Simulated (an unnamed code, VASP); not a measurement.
**Cross-check of MgTe between VASP and the unnamed code**

One calculation is typed for both programs; each brings its own data sets and cutoff. How far apart do they land? The cell is taken from a series of VASP runs on this material, whose earlier steps may have relaxed, scaled or displaced it; both programs get it as it stands.

Program: the unnamed code. Level of theory: plane waves, with VASP 6.6.1 beside it; band structure at HSE06, spin-orbit coupling. Results are calculated unless marked as measured.

### Step 1. The structure

The structure is cubic, space group F-43m (No. 216). Conventional cell: a = 6.464 Å, b = 6.464 Å, c = 6.464 Å, α = 90.00°, β = 90.00°, γ = 90.00°. Te has 4 Mg at 2.80 Å nearest. Nearest to Mg lie 4 Te at 2.80 Å. Farther neighbours and most contacts between anions are not listed.

Structure file:

```cif
data_structure
_symmetry_space_group_name_H-M 'P 1'
_symmetry_Int_Tables_number 1
_cell_length_a 4.5707
_cell_length_b 4.5707
_cell_length_c 4.5707
_cell_angle_alpha 60.000
_cell_angle_beta 60.000
_cell_angle_gamma 60.000
_cell_volume 67.52
loop_
_atom_site_label
_atom_site_type_symbol
_atom_site_fract_x
_atom_site_fract_y
_atom_site_fract_z
_atom_site_occupancy
Te1 Te 0.25000 0.25000 0.25000 1
Mg2 Mg 0.00000 0.00000 0.00000 1
```

### Step 2. The unnamed code: band structure, HSE06, spin-orbit coupling

The unnamed code runs on its fully relativistic PAW (standard-fr) files.

The same path points are solved in both programs, so levels can be compared one by one.

File input.yaml:

```yaml
crystal:
  lattice:
    - [0.0, 3.2319988239, 3.2319988239]
    - [3.2319988239, 0.0, 3.2319988239]
    - [3.2319988239, 3.2319988239, 0.0]
  atoms:
    - { symbol: Te, position: [0.25, 0.25, 0.25] }
    - { symbol: Mg, position: [0.0, 0.0, 0.0] }
hamiltonian:
  xc: { exchange: pbe, correlation: pbe, exx: { coeff: 0.25, omega: 0.2 } }
  pseudopotentials: { kind: paw_fr }
magnetization:
  noncollinear: true
  spin_orbit: true
kpoints:
  mp_grid: { grid: [4, 4, 4] }
  band_path:
    path:
      - [0.0, 0.0, 0.0]
      - [0.5, 0.0, 0.5]
      - [0.5, 0.22222, 0.72222]
      - [0.40278, 0.34722, 0.75]
      - [0.125, 0.125, 0.25]
      - [0.27778, 0.27778, 0.27778]
      - [0.55556, 0.38889, 0.55556]
      - [0.58333, 0.25, 0.66667]
      - [0.5, 0.30556, 0.69444]
      - [0.48611, 0.48611, 0.52778]
      - [0.625, 0.25, 0.625]
      - [0.5, 0.0, 0.5]
    npoints: 1
scf:
  occupations: { method: gaussian, width: 0.03 }
  n_extra_bands: 14
output:
  forces: true
  stress: true
  eigenvalues: true
```

The run is started by

```console
$ dft run input.yaml --threads 4 --pin off --max-ram 9216MiB --backend cpu --events-out ev --progress --plain --runs-dir out
```

Numbers of over 12 decimals in the logs are rounded to 6 here.

The log of the run:

```text
Warning: output.stress: scf.convergence.dr2_threshold = 1e-7 eV (the SCF's general default) is looser than the 2e-10 eV advised for a printed stress (1e-10 eV for each atom of the cell: 2). What an SCF threshold leaves in a stress goes as its square root, and in the free energy as the threshold itself, and one threshold admits the most on a small cell: [figures from the program's tests cut] Set scf.convergence.dr2_threshold to 2e-10 eV or tighter. The threshold is an SCF's pass mark: one that does not reach it within its budget of iterations ends unconverged, or closes short of it on a stop that the run arms, and scf.convergence.dr2_threshold's page says what that costs each kind of run
Warning: output.stress: scf.exx.energy_threshold = 1e-6 eV is looser than the 2e-8 eV advised for a stress under a hybrid functional (1e-8 eV for each atom of the cell: 2). Every SCF of the exchange loop can meet its threshold on dr2 while the loop round them stops early: no threshold on dr2 bounds what that leaves in the stress. Set scf.exx.energy_threshold to 2e-8 eV or tighter. The threshold is the loop's pass mark: a loop that does not reach it within its budget of cycles ends unconverged, and scf.exx.energy_threshold's page has the law
scf.n_extra_bands = 14 over 26 filled bands (N_el = 26.0): the run solves 40 bands
Engine: dft, aarch64-unknown-linux-gnu
Pseudopotentials: kind: paw_fr
Pseudopotential: Te, paw_fr, valence charge 16, recommended cutoff 420 eV (normal), Te.paw#standard-fr
Pseudopotential: Mg, paw_fr, valence charge 10, recommended cutoff 420 eV (normal), Mg.paw#standard-fr
Functional definition: unnamed
  parameter a_1 = 0.25
  parameter omega_1 = 0.2/angstrom
  exchange = pbe_x + (-a_1)*pbe_x_sr(omega_1) + a_1*exact_x_sr(omega_1)
  correlation = pbe_c
non-collinear run that drives no moment, with spin-orbit: no starting moment large enough to seed its density (crystal.atoms[].spin), no starting occupations that ask for one, no magnetisation constraint and no magnetic field, so the semilocal B_xc is pinned to zero
Crystal: 2 atoms, lattice volume = 67.522 Å³
Basis set: ecut = 420 eV, 1363 PW (Γ), exchange–correlation on 64×64×64 points (8 copies of the dense FFT grid, shifted against one another)
Bands: 40, of which v1, the nominal top of the filled ones, is band 26 counted from 1 (25 counted from 0)
Symmetry: 24 space group operations + 24 with time reversal
Magnetic group: BNS 216.75 (UNI 1577), of the structure as read, at distance tolerance 4.1e-5 Å
k-points: 8 of 64 (time reversal used)
Projection manifold: j_resolved (fully-relativistic pseudo-atomic orbitals)
Non-local potential: Te, projectors of the file, l = 0: 2, l = 1: 4, l = 2: 4, l = 3: 4
Non-local potential: Mg, projectors of the file, l = 0: 3, l = 1: 4, l = 2: 2
PAW form: soft (Blöchl's): semilocal exchange-correlation on the pseudo side does not see the compensation charge
PAW frozen core: Te, regenerated for the run's functional, and the local potential with it (the file was generated under x = pbe(κ = 0.804, μ = 0.219515), c = pbe(β = 0.066725))
PAW frozen core: Mg, regenerated for the run's functional, and the local potential with it (the file was generated under x = pbe(κ = 0.804, μ = 0.219515), c = pbe(β = 0.066725))
PAW one-centre angular grid: Te, 590 points (default); XC on 96 Gauss nodes
PAW one-centre angular grid: Mg, 110 points (default); XC on 160 Gauss nodes
Initial density: superposition of atomic densities (chi_scale 0.1, normalization cell, long waves kept (reshape's long-wave potential 0.00 eV rms))
Initial wavefunctions: pseudopotential atomic-orbital guess
Functional: x = pbe(κ = 0.804, μ = 0.219515), c = pbe(β = 0.066725), warm-up for x = pbe(κ = 0.804, μ = 0.219515) + 0.25 (exact − pbe) at short range (hse, ω = 0.2 Å⁻¹), c = pbe(β = 0.066725)
SCF iter   1: F=—  HF=-8908.273938 eV  |F-HF|=—  |Δ(HF+E_count)|=         —  Δρ=2.81e-2  dr2=3.88e-1  dr2_m=0.00e0 (ungated)  ethr=1.00e-1  |M|=0.00e0 ∫|m|=0.00e0 μB  |m|>n=0.0e0 m-floor=0.0e0 τ_xc=0.0e0  β_m=0.30  ⟨swp⟩=7.1  Hψ=1170  notcnv=0
preconditioner: auto → none  [insulator: Δε(μ)=1.962 eV  Ē_g=10.923 eV  σ=0.030 eV  W_gap=1.00  n_scr=14 (ndim 8)  ℏωp=12.8 eV  f_vac=0.033  D(μ)=0.00/eV (n_scr^D=0)]
SCF iter   2: F=—  HF=-8908.231613 eV  |F-HF|=—  |Δ(HF+E_count)|=   4.23e-2  Δρ=1.76e-2  dr2=1.58e-1  dr2_m=0.00e0 (ungated)  ethr=1.49e-3  |M|=0.00e0 ∫|m|=0.00e0 μB  |m|>n=0.0e0 m-floor=0.0e0 τ_xc=0.0e0  β_m=0.53  ⟨swp⟩=4.1  Hψ=781  notcnv=0  defer=14
iter 3 solved again at ethr=1.46e-5 eV; its pass at ethr=6.06e-4 eV (dr2=3.79e-3 eV) is discarded
SCF iter   3: F=—  HF=-8908.234632 eV  |F-HF|=—  |Δ(HF+E_count)|=   3.02e-3  Δρ=2.74e-3  dr2=3.85e-3  dr2_m=0.00e0 (ungated)  ethr=1.46e-5  |M|=0.00e0 ∫|m|=0.00e0 μB  |m|>n=0.0e0 m-floor=0.0e0 τ_xc=0.0e0  β_m=0.57  ⟨swp⟩=4.4  Hψ=1573  notcnv=0  defer=17
SCF iter   4: F=-8908.236775 eV  HF=-8908.236640 eV  |F-HF|=1.34e-4  |Δ(HF+E_count)|=   2.01e-3  Δρ=5.61e-4  dr2=1.82e-4  dr2_m=0.00e0 (ungated)  ethr=1.46e-5  |M|=0.00e0 ∫|m|=0.00e0 μB  |m|>n=0.0e0 m-floor=0.0e0 τ_xc=0.0e0  ⟨swp⟩=3.9  Hψ=725  notcnv=0  defer=11
SCF 1 stopped early in 4 iterations: F = -8908.236775 eV  dr2 = 1.82e-4
[...]
Frozen-core exchange: fock
SCF iter   1: F=—  HF=-8908.370215 eV  |F-HF|=—  |Δ(HF+E_count)|=         —  Δρ=3.41e-3  dr2=5.45e-3  dr2_m=0.00e0 (ungated)  ethr=7.01e-6  |M|=0.00e0 ∫|m|=0.00e0 μB  |m|>n=0.0e0 m-floor=0.0e0 τ_xc=0.0e0  β_m=0.30  ⟨swp⟩=8.4  Hψ=1458  notcnv=0
preconditioner: auto → none  [insulator: Δε(μ)=2.970 eV  Ē_g=12.287 eV  σ=0.030 eV  W_gap=1.00  n_scr=14 (ndim 8)  ℏωp=12.8 eV  f_vac=0.113  D(μ)=0.00/eV (n_scr^D=0)]
SCF iter   2: F=—  HF=-8908.369032 eV  |F-HF|=—  |Δ(HF+E_count)|=   1.18e-3  Δρ=1.54e-3  dr2=1.53e-3  dr2_m=0.00e0 (ungated)  ethr=7.01e-6  |M|=0.00e0 ∫|m|=0.00e0 μB  |m|>n=0.0e0 m-floor=0.0e0 τ_xc=0.0e0  β_m=0.51  ⟨swp⟩=3.0  Hψ=680  notcnv=0
SCF iter   3: F=—  HF=-8908.368300 eV  |F-HF|=—  |Δ(HF+E_count)|=   7.32e-4  Δρ=2.64e-4  dr2=2.98e-4  dr2_m=0.00e0 (ungated)  ethr=3.98e-6  |M|=0.00e0 ∫|m|=0.00e0 μB  |m|>n=0.0e0 m-floor=0.0e0 τ_xc=0.0e0  β_m=0.55  ⟨swp⟩=3.0  Hψ=648  notcnv=0
SCF iter   4: F=—  HF=-8908.371144 eV  |F-HF|=—  |Δ(HF+E_count)|=   2.84e-3  Δρ=3.29e-4  dr2=4.52e-5  dr2_m=0.00e0 (ungated)  ethr=1.29e-7  |M|=0.00e0 ∫|m|=0.00e0 μB  |m|>n=0.0e0 m-floor=0.0e0 τ_xc=0.0e0  β_m=0.55  ⟨swp⟩=4.5  Hψ=966  notcnv=0
SCF iter   5: F=—  HF=-8908.371133 eV  |F-HF|=—  |Δ(HF+E_count)|=   1.09e-5  Δρ=4.41e-5  dr2=3.63e-6  dr2_m=0.00e0 (ungated)  ethr=1.29e-7  |M|=0.00e0 ∫|m|=0.00e0 μB  |m|>n=0.0e0 m-floor=0.0e0 τ_xc=0.0e0  β_m=0.64  ⟨swp⟩=3.0  Hψ=593  notcnv=0
SCF iter   6: F=-8908.371161 eV  HF=-8908.371161 eV  |F-HF|=5.68e-8  |Δ(HF+E_count)|=   2.84e-5  Δρ=3.00e-5  dr2=3.78e-7  dr2_m=0.00e0 (ungated)  ethr=2.96e-9  |M|=0.00e0 ∫|m|=0.00e0 μB  |m|>n=0.0e0 m-floor=0.0e0 τ_xc=0.0e0  ⟨swp⟩=4.8  Hψ=1027  notcnv=0  defer=2
SCF 2 stopped early in 6 iterations: F = -8908.371161 eV  dr2 = 3.78e-7
hybrid outer 1: dexx = +3.113e-3 eV, tail = 6.60e-5 eV
Projection manifold: j_resolved (fully-relativistic pseudo-atomic orbitals)
Exchange kernel: α = 0.2500, screened, ω = 0.2000 Å⁻¹, Wigner–Seitz truncation, v(0) = 1120.4999 eV·Å³, q-mesh 4×4×4, nearest image of the exchange supercell L = 18.28 Å, pair-density grid 18×18×18, without the augmentation charges, whose exchange is taken in its separable form by FFT convolution over the k-point mesh (sized by the pseudopotential files, 25×25×25 at the most), smooth part of the exact exchange by density-matrix convolution
Frozen-core exchange: fock
SCF iter   1: F=—  HF=-8908.371165 eV  |F-HF|=—  |Δ(HF+E_count)|=         —  Δρ=3.22e-5  dr2=8.91e-7  dr2_m=0.00e0 (ungated)  ethr=1.27e-6  |M|=0.00e0 ∫|m|=0.00e0 μB  |m|>n=0.0e0 m-floor=0.0e0 τ_xc=0.0e0  β_m=0.30  ⟨swp⟩=4.8  Hψ=698  notcnv=0
preconditioner: auto → none  [insulator: Δε(μ)=3.013 eV  Ē_g=12.283 eV  σ=0.030 eV  W_gap=1.00  n_scr=14 (ndim 8)  ℏωp=12.8 eV  f_vac=0.117  D(μ)=0.00/eV (n_scr^D=0)]
SCF iter   2: F=—  HF=-8908.371165 eV  |F-HF|=—  |Δ(HF+E_count)|=   3.68e-7  Δρ=1.17e-5  dr2=8.97e-8  dr2_m=0.00e0 (ungated)  ethr=3.33e-9  |M|=0.00e0 ∫|m|=0.00e0 μB  |m|>n=0.0e0 m-floor=0.0e0 τ_xc=0.0e0  β_m=0.65  ⟨swp⟩=3.5  Hψ=742  notcnv=0
SCF iter   3: F=—  HF=-8908.371165 eV  |F-HF|=—  |Δ(HF+E_count)|=   1.12e-9  Δρ=3.81e-6  dr2=3.01e-8  dr2_m=0.00e0 (ungated)  ethr=2.45e-10  |M|=0.00e0 ∫|m|=0.00e0 μB  |m|>n=0.0e0 m-floor=0.0e0 τ_xc=0.0e0  β_m=0.64  ⟨swp⟩=3.1  Hψ=642  notcnv=0
SCF iter   4: F=-8908.371165 eV  HF=-8908.371165 eV  |F-HF|=1.58e-9  |Δ(HF+E_count)|=   1.19e-7  Δρ=2.24e-6  dr2=1.99e-9  dr2_m=0.00e0 (ungated)  ethr=6.89e-11  |M|=0.00e0 ∫|m|=0.00e0 μB  |m|>n=0.0e0 m-floor=0.0e0 τ_xc=0.0e0  ⟨swp⟩=4.9  Hψ=914  notcnv=0  defer=6
SCF 3 converged in 4 iterations: F = -8908.371165 eV  dr2 = 1.99e-9
  Residual-converged pass: ⟨swp⟩=3.0  Hψ=528  notcnv=0  max |occ|·‖R‖ = 2.4e-6 eV (tolerance 2.4e-6 eV)  dr2=1.98e-9  dr2_m=0.00e0 (ungated)  dr2_onsite=1.24e-9  max |Δocc| = 0.0e0
hybrid outer 2: dexx = +1.484e-7 eV, tail = 2.00e-8 eV, Δε = 1.75e-3 eV (about 8.35e-5 eV left of the loop's levels)
NSCF: frozen V_eff on 12 k-points
hybrid SCF converged: 2 outer / 10 inner (+4 warm-up), last move |dexx| = 1.48e-7 eV, tail = 2.00e-8 eV
Magnetization: |M| = 0.0000 μB,  M = (+0.0000, +0.0000, +0.0000) μB
Absolute magnetization: 0.0000 μB (∫|m|)
  site 0: m = (+0.0000, +0.0000, +0.0000) μB, |m| = 0.0000 μB  (R = 1.15 Å)
  site 1: m = (+0.0000, +0.0000, +0.0000) μB, |m| = 0.0000 μB  (R = 1.15 Å)
Free energy (F): -8908.371165 eV
Frozen-core exchange: fock
Harris-Foulkes:  -8908.371165 eV  (|F-HF|=1.58e-9)
Internal energy: -8908.371165 eV  (E = F + TS)
E sigma→0 (E₀):  -8908.371165 eV
Fermi energy:    5.553770 eV
--- Per-component energies (eV) ---
  E_band       = -735.725726
  E_kinetic    = 256.632237
  E_local      = -3310.525022  (includes V_loc(G=0)·N_el)
  E_nonlocal   = -215.739803
  E_hartree    = 1577.577028
  E_xc         = -123.899645
  E_vxc        = -114.132535  (∫ρ·V_xc dr)
  E_exx        = -97.028512  (= α·E_x^exact, valence–valence)
  E_paw        = -4891.334069  (= ΣΔE_a)
  E_vpaw       = -313.058701  (= ΣTr[D̂ρ^β])
  E_aug_tail   = -0.000215  (compensation charges beyond the density's cutoff)
  E_ewald      = -2103.844226
  E_core_change = -0.208937  (= ΣΔE_core)
  E_smearing   = -0.000000  (= −TS)
  E_closure    = -0.000001  (closes the sum)
  Σ components = -8908.371165   (vs F -8908.371165, Δ=0.00e0)
--- Forces (eV/Å), atoms counted from 1 ---
  atom   1  Te     0.00000000    -0.00000000    -0.00000000
  atom   2  Mg     0.00000000    -0.00000000     0.00000000
  max |Σ_I F_I| component: 1.86e-16 eV/Å
--- Stress (GPa, compression-positive) ---
        0.112678      -0.000000      -0.000000
        0.000000       0.112678       0.000000
       -0.000000       0.000000       0.112678
  P = ⅓ Tr σ = 0.1127 GPa (1.127 kbar)
--- Band table (eV; the first three rows and the last of 8) ---
  k-point 0: bands = [... 22 lower, 4.0474, 4.0474, 4.0474, 4.0474, 7.0599, 7.0599, 10.1536, 10.1536, ... 10 higher]
  k-point 1: bands = [... 22 lower, 3.2665, 3.2665, 3.7897, 3.7898, 8.1000, 8.1000, 10.4874, 10.4874, ... 10 higher]
  k-point 2: bands = [... 22 lower, 3.0321, 3.0321, 3.5704, 3.5704, 7.8430, 7.8430, 10.1930, 10.1930, ... 10 higher]
  k-point 7: bands = [... 22 lower, 1.4140, 1.9294, 2.2452, 2.3089, 9.1092, 9.1221, 10.2935, 10.5251, ... 10 higher]
```

Run time: 2 min. Hardware: 4 threads of Arm Neoverse V1, shared host; peak memory 1.3 GiB.

Reading the cycles: dr2 is the Hartree energy of the density residual (eV), the measure of convergence; HF is the Harris–Foulkes estimate of the energy, which meets the free energy F at convergence.

[end of part 1 of 2]

[Lines on the potential files, build, host, timing and source positions are cut from VASP's logs without a mark.]

[Logs are printed without paths, hosts, clocks, repeated set-up lines and the standing remarks that a program may print on its own settings, such as how far it seeks lower states.]

[Hosts, paths, dates, database ids (printed as entryN), source tags and the programs' standing remarks are cut or masked in the printed files.]
